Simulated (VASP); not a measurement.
## A VASP 6.6.1 single-point calculation on ScF$_{3}$

INCAR

```
NBANDS = 24
ISIF = 2
LASPH = .FALSE.
EDIFF = 1E-7
PREC = Accurate
LWAVE = .FALSE.
NSW = 0
LCHARG = .FALSE.
ISMEAR = -1
ENCUT = 520
NELM = 120
SIGMA = 0.02
NELECT = 32.5
LREAL = .FALSE.
GGA = PE
IBRION = -1
```

KPOINTS

```
KPOINTS created by Atomic Simulation Environment
0
Gamma
6 6 6
0 0 0
```

POSCAR

```
Sc F
 1.0000000000000000
     4.0660238072999997    0.0000000000000000    0.0000000000000000
     0.0000000000000000    4.0660238072999997    0.0000000000000000
     0.0000000000000000    0.0000000000000000    4.0660238072999997
 Sc  F
   1   3
Cartesian
  0.0000000000000000  0.0000000000000000  0.0000000000000000
  2.0330119036499998  0.0000000000000000  0.0000000000000000
  0.0000000000000000  2.0330119036499998  0.0000000000000000
  0.0000000000000000  0.0000000000000000  2.0330119036499998
```

The recommended PBE PAW datasets give the neutral cell 32 valence electrons.

Command

```
mpirun -np 1 vasp_std
```

**Question.** Predict the outcome of this run.

**Answer.** It converged. Results: pressure 11.5 GPa.

OSZICAR

```
N       E                     dE             d eps       ncg     rms          rms(c)
DAV:   1     0.402670935548E+03    0.40267E+03   -0.15645E+04   960   0.137E+03
DAV:   2     0.730308596429E+01   -0.39537E+03   -0.37483E+03  1224   0.427E+02
DAV:   3    -0.290454420249E+02   -0.36349E+02   -0.35700E+02  1264   0.146E+02
DAV:   4    -0.301950904230E+02   -0.11496E+01   -0.11490E+01  1104   0.263E+01
DAV:   5    -0.302356767285E+02   -0.40586E-01   -0.40579E-01  1336   0.512E+00    0.157E+01
DAV:   6    -0.259155562063E+02    0.43201E+01   -0.20008E+01  1408   0.481E+01    0.677E+00
DAV:   7    -0.258868378331E+02    0.28718E-01   -0.10265E+00  1176   0.100E+01    0.471E+00
DAV:   8    -0.259071989992E+02   -0.20361E-01   -0.17315E-01  1224   0.439E+00    0.109E+00
DAV:   9    -0.258997194731E+02    0.74795E-02   -0.18804E-02  1416   0.115E+00    0.448E-01
DAV:  10    -0.259043603695E+02   -0.46409E-02   -0.19491E-02  1064   0.982E-01    0.273E-01
DAV:  11    -0.259042907564E+02    0.69613E-04   -0.91461E-04  1096   0.254E-01    0.112E-01
DAV:  12    -0.259042768038E+02    0.13953E-04   -0.96304E-04  1096   0.224E-01    0.519E-02
DAV:  13    -0.259042595738E+02    0.17230E-04   -0.13610E-04  1224   0.946E-02    0.545E-03
DAV:  14    -0.259042594219E+02    0.15189E-06   -0.34706E-06  1472   0.178E-02    0.694E-04
DAV:  15    -0.259042595324E+02   -0.11050E-06   -0.16422E-07   840   0.360E-03    0.266E-04
DAV:  16    -0.259042595332E+02   -0.75079E-09   -0.17667E-08   744   0.146E-03
   1 F= -.25904260E+02 E0= -.25900190E+02  d E =-.813808E-02
```

The cell is charged and sits in a uniform background.

On sound settings PBE gives a gap of 6.11 eV on its mesh and a pressure of 0.3 GPa for the intended cell.

Timing: the VASP run behind this (4 atoms in its input) took 28 s on one MPI rank of Intel Xeon Platinum 8488C. The host was shared with other jobs.
